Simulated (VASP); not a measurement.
# Nb2AlC (P6_3/mmc) in VASP: single point with PBEsol

Aim: the single point of Nb2AlC with PBEsol.

Program: VASP 6.6.1. These are calculated values, not measurements. Logs are shortened: lines on timing, memory, paths and dates and some standing lists are left out, and cuts for length are marked.

## (1) The cell of the first run

It takes space group P6_3/mmc (No. 194, hexagonal). Conventional cell: a = 3.123 Å, b = 3.123 Å, c = 13.938 Å, α = 90.00°, β = 90.00°, γ = 120.00°. Within 4.0 Å of Al (site symmetry -6m2) lie 6 Nb at 2.87 Å and 6 Al at 3.12 Å and 6 C at 3.92 Å. Within 2.9 Å of Nb (site symmetry 3m) lie 3 C at 2.19 Å and 3 Al at 2.87 Å. Within 2.9 Å of C (site symmetry -3m) lie 6 Nb at 2.19 Å.

## (2) Single point, PBEsol

File INCAR:

```
SYSTEM = Nb2AlC
  PREC = Accurate
  ENCUT = 600
  EDIFF = 1E-6
  ISMEAR = -1
  SIGMA = 0.3
  LREAL = .False.
  LASPH = .True.
  NELM = 120
  ALGO = Normal
  ISIF = 2
  LWAVE = .False.
  LCHARG = .True.
  GGA = PS
  LELF = .True.
  LVHAR = .True.
  NBANDS = 43
  GGA_COMPAT = .False.
```

File KPOINTS:

```
Automatic mesh
0
Gamma
  9 9 2
  0 0 0
```

File POSCAR:

```
Nb2AlC
1.0
    3.1225700000      0.0000000000      0.0000000000
   -1.5612850000      2.7042249451      0.0000000000
    0.0000000000      0.0000000000     13.9380660000
Al Nb C
2 4 2
Direct
    0.3333333333      0.6666666667      0.7500000000
    0.6666666667      0.3333333333      0.2500000000
    0.3333333333      0.6666666667      0.0897490000
    0.3333333333      0.6666666667      0.4102510000
    0.6666666667      0.3333333333      0.5897490000
    0.6666666667      0.3333333333      0.9102510000
    0.0000000000      0.0000000000      0.0000000000
    0.0000000000      0.0000000000      0.5000000000
```

Potentials or basis: VASP PAW PBE potentials, release 64 (Al, Nb_sv, C).

Started as:

```console
> cat potpaw_PBE.64/Al/POTCAR potpaw_PBE.64/Nb_sv/POTCAR potpaw_PBE.64/C/POTCAR > POTCAR
> mpirun -np 1 vasp_std > vasp.out
```

OUTCAR:

```text
SYSTEM = Nb2AlC
   PREC = Accurate
   ENCUT = 600
   EDIFF = 1E-6
   ISMEAR = -1
   LREAL = .False.
   LASPH = .True.
   NELM = 120
   ISIF = 2
   GGA = PS

 ion  position               nearest neighbor table
   1  0.333  0.667  0.750-   5 2.87   6 2.87   5 2.87   6 2.87   5 2.87   6 2.87
   2  0.667  0.333  0.250-   3 2.87   4 2.87   3 2.87   4 2.87   3 2.87   4 2.87
   3  0.333  0.667  0.090-   7 2.19   7 2.19   7 2.19   2 2.87   2 2.87   2 2.87
   4  0.333  0.667  0.410-   8 2.19   8 2.19   8 2.19   2 2.87   2 2.87   2 2.87
   5  0.667  0.333  0.590-   8 2.19   8 2.19   8 2.19   1 2.87   1 2.87   1 2.87
   6  0.667  0.333  0.910-   7 2.19   7 2.19   7 2.19   1 2.87   1 2.87   1 2.87
   7  0.000  0.000  0.000-   3 2.19   6 2.19   6 2.19   3 2.19   6 2.19   3 2.19
   8  0.000  0.000  0.500-   4 2.19   5 2.19   5 2.19   4 2.19   5 2.19   4 2.19

  LATTYP: Found a hexagonal cell.
 ALAT       =     3.1225700000
 C/A-ratio  =     4.4636520558

  Lattice vectors:

 A1 = (   3.1225700000,   0.0000000000,   0.0000000000)
 A2 = (  -1.5612850000,   2.7042249451,   0.0000000000)
 A3 = (   0.0000000000,   0.0000000000,  13.9380660000)

Analysis of symmetry for initial positions (statically):
=====================================================================
 Subroutine PRICEL returns:
 Original cell was already a primitive cell.

 Routine SETGRP: Setting up the symmetry group for a
 hexagonal supercell.

 Subroutine GETGRP returns: Found 24 space group operations
 (whereof 12 operations were pure point group operations)
 out of a pool of 24 trial point group operations.

The static configuration has the point symmetry D_3d.
 The point group associated with its full space group is D_6h.

Analysis of symmetry for dynamics (positions and initial velocities):
=====================================================================
 Subroutine PRICEL returns:
 Original cell was already a primitive cell.

 Routine SETGRP: Setting up the symmetry group for a
 hexagonal supercell.

 Subroutine GETGRP returns: Found 24 space group operations
 (whereof 12 operations were pure point group operations)
 out of a pool of 24 trial point group operations.

The dynamic configuration has the point symmetry D_3d.
 The point group associated with its full space group is D_6h.

 Subroutine INISYM returns: Found 24 space group operations
 (whereof 12 operations are pure point group operations),
 and found     1 'primitive' translations

----------------------------------------------------------------------------------------

                                     Primitive cell

  volume of cell :     117.6949

  direct lattice vectors                    reciprocal lattice vectors
     3.122570000  0.000000000  0.000000000     0.320249026  0.184895861  0.000000000
    -1.561285000  2.704224945  0.000000000     0.000000000  0.369791722  0.000000000
     0.000000000  0.000000000 13.938066000     0.000000000  0.000000000  0.071745965

  length of vectors
     3.122570000  3.122570000 13.938066000     0.369791722  0.369791722  0.071745965

  position of ions in fractional coordinates (direct lattice)
     0.333333333  0.666666667  0.750000000
     0.666666667  0.333333333  0.250000000
     0.333333333  0.666666667  0.089749000
     0.333333333  0.666666667  0.410251000
     0.666666667  0.333333333  0.589749000
     0.666666667  0.333333333  0.910251000
     0.000000000  0.000000000  0.000000000
     0.000000000  0.000000000  0.500000000

  ion indices of the primitive-cell ions
   primitive index   ion index
                 1           1
                 2           2
                 3           3
                 4           4
                 5           5
                 6           6
                 7           7
                 8           8

----------------------------------------------------------------------------------------

 KPOINTS: Automatic mesh

Automatic generation of k-mesh.
 Grid dimensions read from file:
 generate k-points for:    9    9    2

 Generating k-lattice:

  Cartesian coordinates                     Fractional coordinates (reciprocal lattice)
     0.035583225  0.020543985  0.000000000     0.111111111  0.000000000  0.000000000
     0.000000000  0.041087969  0.000000000     0.000000000  0.111111111  0.000000000
     0.000000000  0.000000000  0.035872983     0.000000000  0.000000000  0.500000000

  Length of vectors
     0.041087969  0.041087969  0.035872983

  Shift w.r.t. Gamma in fractional coordinates (k-lattice)
     0.000000000  0.000000000  0.000000000

 Subroutine IBZKPT returns following result:
 ===========================================

 Found     24 irreducible k-points:

 Following reciprocal coordinates:
            Coordinates               Weight
  0.000000  0.000000  0.000000      1.000000
  0.111111  0.000000  0.000000      6.000000
  0.222222  0.000000  0.000000      6.000000
  0.333333  0.000000  0.000000      6.000000
  0.444444  0.000000  0.000000      6.000000
  0.111111  0.111111  0.000000      6.000000
[... 16 lines left out ...]
  0.333333  0.222222  0.500000     12.000000
  0.333333  0.333333  0.500000      2.000000
   k-points           NKPTS =     24   k-points in BZ     NKDIM =     24   number of bands    NBANDS=     43
   number of dos      NEDOS =    301   number of ions     NIONS =      8
   total plane-waves  NPLWV =  87808
   dimension x,y,z NGX =    28 NGY =   28 NGZ =  112
   dimension x,y,z NGXF=    56 NGYF=   56 NGZF=  224
   ions per type =               2   4   2
   NGX,Y,Z   is equivalent  to a cutoff of  14.91, 14.91, 13.36 a.u.
   NGXF,Y,Z  is equivalent  to a cutoff of  29.81, 29.81, 26.72 a.u.
 SYSTEM =  Nb2AlC
   PREC   = accura    normal or accurate (medium, high low for compatibility)
   ISTART =      0    job   : 0-new  1-cont  2-samecut
   ICHARG =      2    charge: 1-file 2-atom 10-const
   ISPIN  =      1    spin polarized calculation?
   LNONCOLLINEAR =      F non collinear calculations
   LSORBIT =      F    spin-orbit coupling
   LASPH  =      T    aspherical Exc in radial PAW
   ENCUT  =  600.0 eV  44.10 Ry    6.64 a.u.   6.24  6.24 27.84*2*pi/ulx,y,z
   NELM   =    120;   NELMIN=  2; NELMDL= -5     # of ELM steps
   EDIFF  = 0.1E-05   stopping-criterion for ELM
   LREAL  =      F    real-space projection
   EDIFFG = 0.1E-04   stopping-criterion for IOM
   NSW    =      0    number of steps for IOM
   IBRION =     -1    ionic relax: 0-MD 1-quasi-New 2-CG
   NFREE  =      0    steps in history (QN), initial steepest desc. (CG)
   ISIF   =      2    stress and relaxation
   ISYM   =      2    0-nonsym 1-usesym 2-fastsym
   POTIM  = 0.5000    time-step for ionic-motion
   TEBEG  =    0.0;   TEEND  =   0.0 temperature during run
   PSTRESS=    0.0 pullay stress
   NELECT =      66.0000    total number of electrons
   NUPDOWN=      -1.0000    fix difference up-down
   EMIN   =  10.00;   EMAX   =-10.00  energy-range for DOS
   EFERMI =   0.00;   METHOD = LEGACY
   ISMEAR =    -1;   SIGMA  =   0.30  broadening in eV -4-tet -1-fermi 0-gaus
   EFERMI_NEDOS =   21; number of points for ismear=-14 and -15
   IALGO  =     38    algorithm
   IMIX   =      4    mixing-type and parameters
     AMIX     =   0.40;   BMIX     =  1.00
     AMIX_MAG =   1.60;   BMIX_MAG =  1.00
  volume/ion in A,a.u.               =      14.71        99.28
  Fermi-wavevector in a.u.,A,eV,Ry     =   1.350010  2.551149 24.796984  1.822527
  Thomas-Fermi vector in A             =   2.477550
   LORBIT       =      0    0 simple, 1 ext, 2 COOP (PROOUT), +10 PAW based schemes
   GGA     = PS    functional components
   LHFCALC =     F    Hartree Fock is set to
   AEXX    =    0.0000 exact exchange contribution
   IVDW    =     0    specifies the selected vdW correction
   LEPSILON=     F    determine dielectric tensor
   LRPA    =     F    only Hartree local field effects (RPA)
 non-spin polarized calculation
  energy-cutoff  :      600.00
  volume of cell :      117.69
 maximum number of plane-waves:      3956
 NGX is ok and might be reduce to    28
   NGX = 13   NGY = 13   NGZ = 55

 number of electron      66.0000002 magnetization

 Free energy of the ion-electron system (eV)
  ---------------------------------------------------
  ext. energy  EPLUGINS =         0.00000000
  ---------------------------------------------------
  free energy    TOTEN  =       -76.37333027 eV

  energy without entropy =      -75.36605226  energy(sigma->0) =      -75.86969126

 E-fermi :  10.1213     XC(G=0): -11.9752

 val. band max:       10.1167897690   @ k =   0.1111   0.0000   0.0000
 cond. band min:      10.1936442331   @ k =   0.2222   0.0000   0.0000
 fundamental gap:      0.0768544641
 Fermi energy:        10.1212546312

 k-point     1 :       0.0000    0.0000    0.0000
  band No.  band energies     occupation
      1     -44.8798      2.00000
      2     -44.8796      2.00000
      3     -44.8055      2.00000
      4     -44.8054      2.00000
      5     -21.3392      2.00000
      6     -21.3320      2.00000
[... 35 lines left out ...]
     42      12.2270      0.00179
     43      13.1041      0.00010

 k-point     2 :       0.1111    0.0000    0.0000
  band No.  band energies     occupation
      1     -44.8685      2.00000
      2     -44.8684      2.00000
      3     -44.7982      2.00000
      4     -44.7980      2.00000
      5     -21.3180      2.00000
      6     -21.3112      2.00000
[... 35 lines left out ...]
     42      12.4594      0.00082
     43      13.8820      0.00001

 k-point     3 :       0.2222    0.0000    0.0000
  band No.  band energies     occupation
      1     -44.8393      2.00000
      2     -44.8391      2.00000
      3     -44.7801      2.00000
      4     -44.7799      2.00000
      5     -21.2719      2.00000
      6     -21.2668      2.00000
[... 919 lines left out ...]
      6     -21.2966      2.00000
[... 35 lines left out ...]
     42      13.1718      0.00008
     43      13.9522      0.00001

 k-point    24 :       0.3333    0.3333    0.5000
  band No.  band energies     occupation
      1     -44.7523      2.00000
      2     -44.7523      2.00000
      3     -44.7522      2.00000
      4     -44.7522      2.00000
      5     -21.2159      2.00000
      6     -21.2159      2.00000
[... 35 lines left out ...]
     42      12.9109      0.00018
     43      13.8224      0.00001

------------------------ aborting loop because EDIFF is reached ----------------------------------------

  FORCE on cell =-STRESS in cart. coord.  units (eV):
  Direction    XX          YY          ZZ          XY          YZ          ZX
  --------------------------------------------------------------------------------------
  -------------------------------------------------------------------------------------
  Total       -3.8799819     -3.8799819     -4.1698814      0.0000000      0.0000000      0.0000000
  in kB      -52.8180996    -52.8180996    -56.7644946      0.0000000      0.0000000      0.0000000
  external PRESSURE =     -54.1335646 kB  Pullay stress =       0.0000000 kB

 VOLUME and BASIS-vectors are now :
 -----------------------------------------------------------------------------
  energy-cutoff  :      600.00
  volume of cell :      117.69
      direct lattice vectors                 reciprocal lattice vectors
     3.122570000  0.000000000  0.000000000     0.320249026  0.184895861  0.000000000
    -1.561285000  2.704224945  0.000000000     0.000000000  0.369791722  0.000000000
     0.000000000  0.000000000 13.938066000     0.000000000  0.000000000  0.071745965

 POSITION                                       TOTAL-FORCE (eV/Angst)
 -----------------------------------------------------------------------------------
     -0.00000      1.80282     10.45355        -0.000000     -0.000000      0.000000
      1.56129      0.90141      3.48452        -0.000000     -0.000000      0.000000
     -0.00000      1.80282      1.25093        -0.000000      0.000000     -0.628075
     -0.00000      1.80282      5.71811        -0.000000      0.000000      0.628075
      1.56129      0.90141      8.21996         0.000000     -0.000000     -0.628075
      1.56129      0.90141     12.68714         0.000000     -0.000000      0.628075
      0.00000      0.00000      0.00000        -0.000000     -0.000000      0.000000
      0.00000      0.00000      6.96903        -0.000000     -0.000000      0.000000
 -----------------------------------------------------------------------------------
    total drift:                               -0.000000      0.000000     -0.000000

  FREE ENERGIE OF THE ION-ELECTRON SYSTEM (eV)
  ---------------------------------------------------
  free  energy   TOTEN  =       -76.3733302728 eV

  energy  without entropy=      -75.3660522560  energy(sigma->0) =      -75.86969126
```

It took 1.7 min on 1 thread of Intel Xeon 6975P-C (Granite Rapids), shared host; peak memory 0.35 GiB.

What came out:

```yaml
Free_energy: -76.3733 eV
Pressure: -5.4 GPa
Largest_force: 0.628 eV/Å
Band_gap_on_the_k_mesh: zero (bands 33 and 34 overlap by 2.30 eV)
```

Forces in eV/Å, atoms in the order of the input:
```
Al   0.000  0.000  0.000
Al   0.000  0.000  0.000
Nb   0.000  0.000 -0.628
Nb   0.000  0.000  0.628
Nb   0.000  0.000 -0.628
Nb   0.000  0.000  0.628
C    0.000  0.000  0.000
C    0.000  0.000  0.000
```

Stress tensor (GPa, compression positive):
```
-5.28  0.00  0.00
 0.00 -5.28  0.00
 0.00  0.00 -5.68
```

Caveat: the cell stands under tension; so wide a smearing shifts energies and pressures; the PAW data sets were made with another functional, which shifts forces and pressure a little.
